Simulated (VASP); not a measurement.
# NbAl3N in VASP: a series of runs

The runs below take NbAl3N through single point, with PBE.

Everything below comes from runs of VASP 6.6.1. Logs are shortened: lines on timing, memory, paths and dates and some standing lists are left out, and cuts for length are marked.

## Step 1: The cell of the first run

The cell holds a slab with vacuum, 10 atoms: a = 5.105 Å, b = 5.105 Å, c = 22.182 Å, α = 90.00°, β = 90.00°, γ = 64.50°.

## Step 2: Single point, PBE

INCAR reads:

```
SYSTEM = NbAl3N
PREC = Accurate
ENCUT = 520
EDIFF = 1E-6
ISMEAR = 0
SIGMA = 0.1
LREAL = .False.
LASPH = .True.
NELM = 120
ALGO = Normal
ISIF = 2
LWAVE = .False.
LCHARG = .True.
LDIPOL = .True.
IDIPOL = 3
DIPOL = 0.5 0.5 0.309
GGA = PE
LELF = .True.
LVHAR = .True.
LVACPOTAV = .True.
NBANDS = 38
GGA_COMPAT = .False.
NELMDL = -8
```

KPOINTS reads:

```
Automatic mesh
0
Gamma
  6 6 1
  0 0 0
```

POSCAR reads:

```
NbAl3N
1.0
    5.1050443420      0.0000000000      0.0000000000
    2.1979512388      4.6076553783      0.0000000000
    0.0000000000      0.0000000000     22.1818332812
Al Nb N
6 2 2
Direct
    0.5000000000      0.0000000000      0.1803277461
    0.0000000000      0.5000000000      0.1803277461
    0.0000000000      0.0000000000      0.2417303516
    0.0000000000      0.5000000000      0.3077292631
    0.5000000000      0.0000000000      0.3077292631
    0.5000000000      0.5000000000      0.3688528886
    0.5000000000      0.5000000000      0.2417303516
    0.0000000000      0.0000000000      0.3613157758
    0.1257111677      0.2500000000      0.4481970969
    0.3742888323      0.2500000000      0.4481970969
```

Potentials or basis: VASP PAW PBE potentials, release 64 (Al, Nb_sv, N).

Launch:

```
cat potpaw_PBE.64/Al/POTCAR potpaw_PBE.64/Nb_sv/POTCAR potpaw_PBE.64/N/POTCAR > POTCAR
mpirun -np 1 vasp_std > vasp.out
```

OUTCAR:

```text
SYSTEM = NbAl3N
   PREC = Accurate
   ENCUT = 520
   EDIFF = 1E-6
   ISMEAR = 0
   LREAL = .False.
   LASPH = .True.
   NELM = 120
   ISIF = 2
   GGA = PE
   NELMDL = -8

 ion  position               nearest neighbor table
   1  0.500  0.000  0.180-   2 2.72   2 2.72   5 2.83   7 2.89   7 2.89   3 2.89   3 2.89
   2  0.000  0.500  0.180-   1 2.72   1 2.72   4 2.83   3 2.89   3 2.89   7 2.89   7 2.89
   3  0.000  0.000  0.242-   8 2.65   7 2.72   7 2.72   2 2.89   2 2.89   1 2.89   1 2.89   4 2.94
                             4 2.94   5 2.94   5 2.94
   4  0.000  0.500  0.308-   5 2.72   5 2.72   8 2.82   8 2.82   2 2.83   6 2.89   6 2.89   3 2.94
                             3 2.94   7 2.94   7 2.94
   5  0.500  0.000  0.308-   4 2.72   4 2.72   8 2.82   8 2.82   1 2.83   6 2.89   6 2.89   7 2.94
                             7 2.94   3 2.94   3 2.94
   6  0.500  0.500  0.369-  10 2.42   8 2.73   8 2.73   7 2.82   5 2.89   5 2.89   4 2.89   4 2.89

   7  0.500  0.500  0.242-   3 2.72   3 2.72   6 2.82   1 2.89   1 2.89   2 2.89   2 2.89   5 2.94
                             5 2.94   4 2.94   4 2.94
   8  0.000  0.000  0.361-   3 2.65   6 2.73   6 2.73   4 2.82   4 2.82   5 2.82   5 2.82
   9  0.126  0.250  0.448-  10 1.27
  10  0.374  0.250  0.448-   9 1.27   6 2.42

  LATTYP: Found a base centered orthorhombic cell.
 ALAT       =     5.4480894262
 B/A-ratio  =     1.5849700078
 C/A-ratio  =     4.0714884698

  Lattice vectors:

 A1 = (  -2.1979512388,  -4.6076553783,   0.0000000000)
 A2 = (   5.1050443420,   0.0000000000,   0.0000000000)
 A3 = (   0.0000000000,   0.0000000000,  22.1818332812)

Analysis of symmetry for initial positions (statically):
=====================================================================
 Subroutine PRICEL returns:
 Original cell was already a primitive cell.

 Routine SETGRP: Setting up the symmetry group for a
 base centered orthorhombic supercell.

 Subroutine GETGRP returns: Found  1 space group operations
 (whereof  1 operations were pure point group operations)
 out of a pool of  8 trial point group operations.

The static configuration has the point symmetry C_1 .

Analysis of symmetry for dynamics (positions and initial velocities):
=====================================================================
 Subroutine PRICEL returns:
 Original cell was already a primitive cell.

 Routine SETGRP: Setting up the symmetry group for a
 base centered orthorhombic supercell.

 Subroutine GETGRP returns: Found  1 space group operations
 (whereof  1 operations were pure point group operations)
 out of a pool of  8 trial point group operations.

The dynamic configuration has the point symmetry C_1 .

 Subroutine INISYM returns: Found  1 space group operations
 (whereof  1 operations are pure point group operations),
 and found     1 'primitive' translations

----------------------------------------------------------------------------------------

                                     Primitive cell

  volume of cell :     521.7674

  direct lattice vectors                    reciprocal lattice vectors
     5.105044342  0.000000000  0.000000000     0.195884684 -0.093441230  0.000000000
     2.197951239  4.607655378  0.000000000     0.000000000  0.217030120  0.000000000
     0.000000000  0.000000000 22.181833281     0.000000000  0.000000000  0.045081937

  length of vectors
     5.105044342  5.105044342 22.181833281     0.217030120  0.217030120  0.045081937

  position of ions in fractional coordinates (direct lattice)
     0.500000000  0.000000000  0.180327746
     1.000000000  0.500000000  0.180327746
     0.000000000  0.000000000  0.241730352
     1.000000000  0.500000000  0.307729263
     0.500000000  0.000000000  0.307729263
     0.500000000  0.500000000  0.368852889
     0.500000000  0.500000000  0.241730352
     0.000000000  0.000000000  0.361315776
     0.125711168  0.250000000  0.448197097
     0.374288832  0.250000000  0.448197097

  ion indices of the primitive-cell ions
   primitive index   ion index
                 1           1
                 2           2
                 3           3
                 4           4
                 5           5
                 6           6
                 7           7
                 8           8
                 9           9
                10          10

----------------------------------------------------------------------------------------

 KPOINTS: Automatic mesh

Automatic generation of k-mesh.
 Grid dimensions read from file:
 generate k-points for:    6    6    1

 Generating k-lattice:

  Cartesian coordinates                     Fractional coordinates (reciprocal lattice)
     0.032647447 -0.015573538  0.000000000     0.166666667 -0.000000000  0.000000000
     0.000000000  0.036171687  0.000000000     0.000000000  0.166666667  0.000000000
     0.000000000  0.000000000  0.045081937     0.000000000  0.000000000  1.000000000

  Length of vectors
     0.036171687  0.036171687  0.045081937

  Shift w.r.t. Gamma in fractional coordinates (k-lattice)
     0.000000000  0.000000000  0.000000000

 Subroutine IBZKPT returns following result:
 ===========================================

 Found     20 irreducible k-points:

 Following reciprocal coordinates:
            Coordinates               Weight
  0.000000  0.000000  0.000000      1.000000
  0.166667  0.000000  0.000000      2.000000
  0.000000 -0.166667  0.000000      2.000000
  0.333333 -0.000000  0.000000      2.000000
  0.000000 -0.333333  0.000000      2.000000
  0.500000 -0.000000  0.000000      1.000000
[... 12 lines left out ...]
 -0.333333  0.333333  0.000000      2.000000
  0.500000  0.500000  0.000000      1.000000
   k-points           NKPTS =     20   k-points in BZ     NKDIM =     20   number of bands    NBANDS=     38
   number of dos      NEDOS =    301   number of ions     NIONS =     10
   total plane-waves  NPLWV = 268800
   dimension x,y,z NGX =    40 NGY =   40 NGZ =  168
   dimension x,y,z NGXF=    80 NGYF=   80 NGZF=  336
   ions per type =               6   2   2
   NGX,Y,Z   is equivalent  to a cutoff of  13.03, 13.03, 12.59 a.u.
   NGXF,Y,Z  is equivalent  to a cutoff of  26.05, 26.05, 25.18 a.u.
 SYSTEM =  NbAl3N
   PREC   = accura    normal or accurate (medium, high low for compatibility)
   ISTART =      0    job   : 0-new  1-cont  2-samecut
   ICHARG =      2    charge: 1-file 2-atom 10-const
   ISPIN  =      1    spin polarized calculation?
   LNONCOLLINEAR =      F non collinear calculations
   LSORBIT =      F    spin-orbit coupling
   LASPH  =      T    aspherical Exc in radial PAW
   ENCUT  =  520.0 eV  38.22 Ry    6.18 a.u.   9.49  9.49 41.24*2*pi/ulx,y,z
   NELM   =    120;   NELMIN=  2; NELMDL= -8     # of ELM steps
   EDIFF  = 0.1E-05   stopping-criterion for ELM
   LREAL  =      F    real-space projection
   EDIFFG = 0.1E-04   stopping-criterion for IOM
   NSW    =      0    number of steps for IOM
   IBRION =     -1    ionic relax: 0-MD 1-quasi-New 2-CG
   NFREE  =      0    steps in history (QN), initial steepest desc. (CG)
   ISIF   =      2    stress and relaxation
   ISYM   =      2    0-nonsym 1-usesym 2-fastsym
   POTIM  = 0.5000    time-step for ionic-motion
   TEBEG  =    0.0;   TEEND  =   0.0 temperature during run
   PSTRESS=    0.0 pullay stress
   NELECT =      54.0000    total number of electrons
   NUPDOWN=      -1.0000    fix difference up-down
   EMIN   =  10.00;   EMAX   =-10.00  energy-range for DOS
   EFERMI =   0.00;   METHOD = LEGACY
   ISMEAR =     0;   SIGMA  =   0.10  broadening in eV -4-tet -1-fermi 0-gaus
   EFERMI_NEDOS =   21; number of points for ismear=-14 and -15
   IALGO  =     38    algorithm
   IMIX   =      4    mixing-type and parameters
     AMIX     =   0.40;   BMIX     =  1.00
     AMIX_MAG =   1.60;   BMIX_MAG =  1.00
  volume/ion in A,a.u.               =      52.18       352.11
  Fermi-wavevector in a.u.,A,eV,Ry     =   0.768624  1.452488  8.038082  0.590782
  Thomas-Fermi vector in A             =   1.869437
   LORBIT       =      0    0 simple, 1 ext, 2 COOP (PROOUT), +10 PAW based schemes
   GGA     = PE    functional components
   LHFCALC =     F    Hartree Fock is set to
   AEXX    =    0.0000 exact exchange contribution
   IVDW    =     0    specifies the selected vdW correction
   LEPSILON=     F    determine dielectric tensor
   LRPA    =     F    only Hartree local field effects (RPA)
 non-spin polarized calculation
 Gauss-broadening in eV      SIGMA  =   0.10
  energy-cutoff  :      520.00
  volume of cell :      521.77
 maximum number of plane-waves:     14096
 NGX is ok and might be reduce to    40
   NGX = 19   NGY = 19   NGZ = 83

 dipolmoment           0.000000      0.000000     -0.007337 electrons x Angstroem

 number of electron      54.0000001 magnetization

 dipolmoment           0.000000      0.000000      0.097266 electrons x Angstroem

 Free energy of the ion-electron system (eV)
  ---------------------------------------------------
  ext. energy  EPLUGINS =         0.00000000
  ---------------------------------------------------
  free energy    TOTEN  =       -55.98439728 eV

  energy without entropy =      -55.95343718  energy(sigma->0) =      -55.96891723

 E-fermi :  -0.7372     XC(G=0):  -4.0597

 val. band max:       -0.7419928848   @ k =   0.3333   0.1667   0.0000
 cond. band min:      -0.6292305468   @ k =   0.5000   0.5000   0.0000
 fundamental gap:      0.1127623380
 Fermi energy:        -0.7372066019

 k-point     1 :       0.0000    0.0000    0.0000
  band No.  band energies     occupation
      1     -55.3200      2.00000
      2     -55.2638      2.00000
      3     -31.5918      2.00000
      4     -31.4529      2.00000
      5     -31.3772      2.00000
      6     -31.3319      2.00000
[... 30 lines left out ...]
     37       2.3874      0.00000
     38       2.6284      0.00000
[... 777 lines left out ...]
     37       3.0160      0.00000
     38       3.1638      0.00000

------------------------ aborting loop because EDIFF is reached ----------------------------------------

  FORCE on cell =-STRESS in cart. coord.  units (eV):
  Direction    XX          YY          ZZ          XY          YZ          ZX
  --------------------------------------------------------------------------------------
  -------------------------------------------------------------------------------------
  Total      -16.3194395     -4.3797149     -2.7559195     -0.3895540     -1.1085627     -0.6753086
  in kB      -50.1116701    -13.4486745     -8.4625289     -1.1961930     -3.4040341     -2.0736521
  external PRESSURE =     -24.0076245 kB  Pullay stress =       0.0000000 kB

 VOLUME and BASIS-vectors are now :
 -----------------------------------------------------------------------------
  energy-cutoff  :      520.00
  volume of cell :      521.77
      direct lattice vectors                 reciprocal lattice vectors
     5.105044342  0.000000000  0.000000000     0.195884684 -0.093441230  0.000000000
     2.197951239  4.607655378  0.000000000     0.000000000  0.217030120  0.000000000
     0.000000000  0.000000000 22.181833281     0.000000000  0.000000000  0.045081937

 POSITION                                       TOTAL-FORCE (eV/Angst)
 -----------------------------------------------------------------------------------
      2.55252      0.00000      4.00000         0.010062     -0.016287      0.907908
      1.09898      2.30383      4.00000        -0.012675      0.010137      0.875166
      0.00000      0.00000      5.36202         0.051458      0.040434     -0.994856
      1.09898      2.30383      6.82600        -0.148495      0.018855     -0.176860
      2.55252      0.00000      6.82600         0.026886     -0.109909     -0.183428
      3.65150      2.30383      8.18183        -0.180602      0.125466      0.007101
      3.65150      2.30383      5.36202        -0.028039     -0.018543     -0.864384
      0.00000      0.00000      8.01465         0.664250      0.574943      0.899650
      1.19125      1.15191      9.94183         7.830754     -0.895734     -0.815054
      2.46025      1.15191      9.94183        -8.213599      0.270640      0.344757
 -----------------------------------------------------------------------------------
    total drift:                                0.000007     -0.000001     -0.000660

  FREE ENERGIE OF THE ION-ELECTRON SYSTEM (eV)
  ---------------------------------------------------
  free  energy   TOTEN  =       -55.9843972829 eV

  energy  without entropy=      -55.9534371807  energy(sigma->0) =      -55.96891723

 vacuum level on the upper side and lower side of the slab         4.077         3.329
```

It took 23 min on 1 thread of Oxide Virtual Turin-like, shared host; peak memory 0.78 GiB.

What came out:

```yaml
Free_energy: -55.9844 eV
Largest_force: 8.225 eV/Å
Band_gap_on_the_k_mesh: zero (bands 27 and 28 overlap by 0.23 eV)
```

Forces on the atoms (eV/Å):
```
Al   0.010 -0.016  0.908
Al  -0.013  0.010  0.875
Al   0.051  0.040 -0.995
Al  -0.148  0.019 -0.177
Al   0.027 -0.110 -0.183
Al  -0.181  0.125  0.007
Nb  -0.028 -0.019 -0.864
Nb   0.664  0.575  0.900
N    7.831 -0.896 -0.815
N   -8.214  0.271  0.345
```

Levels at points of the mesh, in eV from the Fermi level:
```
           k point  band 24  band 25  band 26  band 27  band 28  band 29  band 30  band 31
(0.00, 0.00, 0.00)    -1.19    -0.66    -0.63    -0.34    -0.06     0.63     0.81     1.34
(0.50, 0.00, 0.00)    -0.75    -0.56    -0.49    -0.19     0.40     0.65     0.84     0.89
(0.00, 0.50, 0.00)    -0.61    -0.53    -0.41    -0.24     0.38     0.63     0.85     1.05
(0.50, 0.50, 0.00)    -0.89    -0.28    -0.06     0.11     0.34     0.46     0.66     0.83
```

[end of part 1 of 2]

The gap in the log of VASP goes by the Fermi energy; the results here count the filled bands.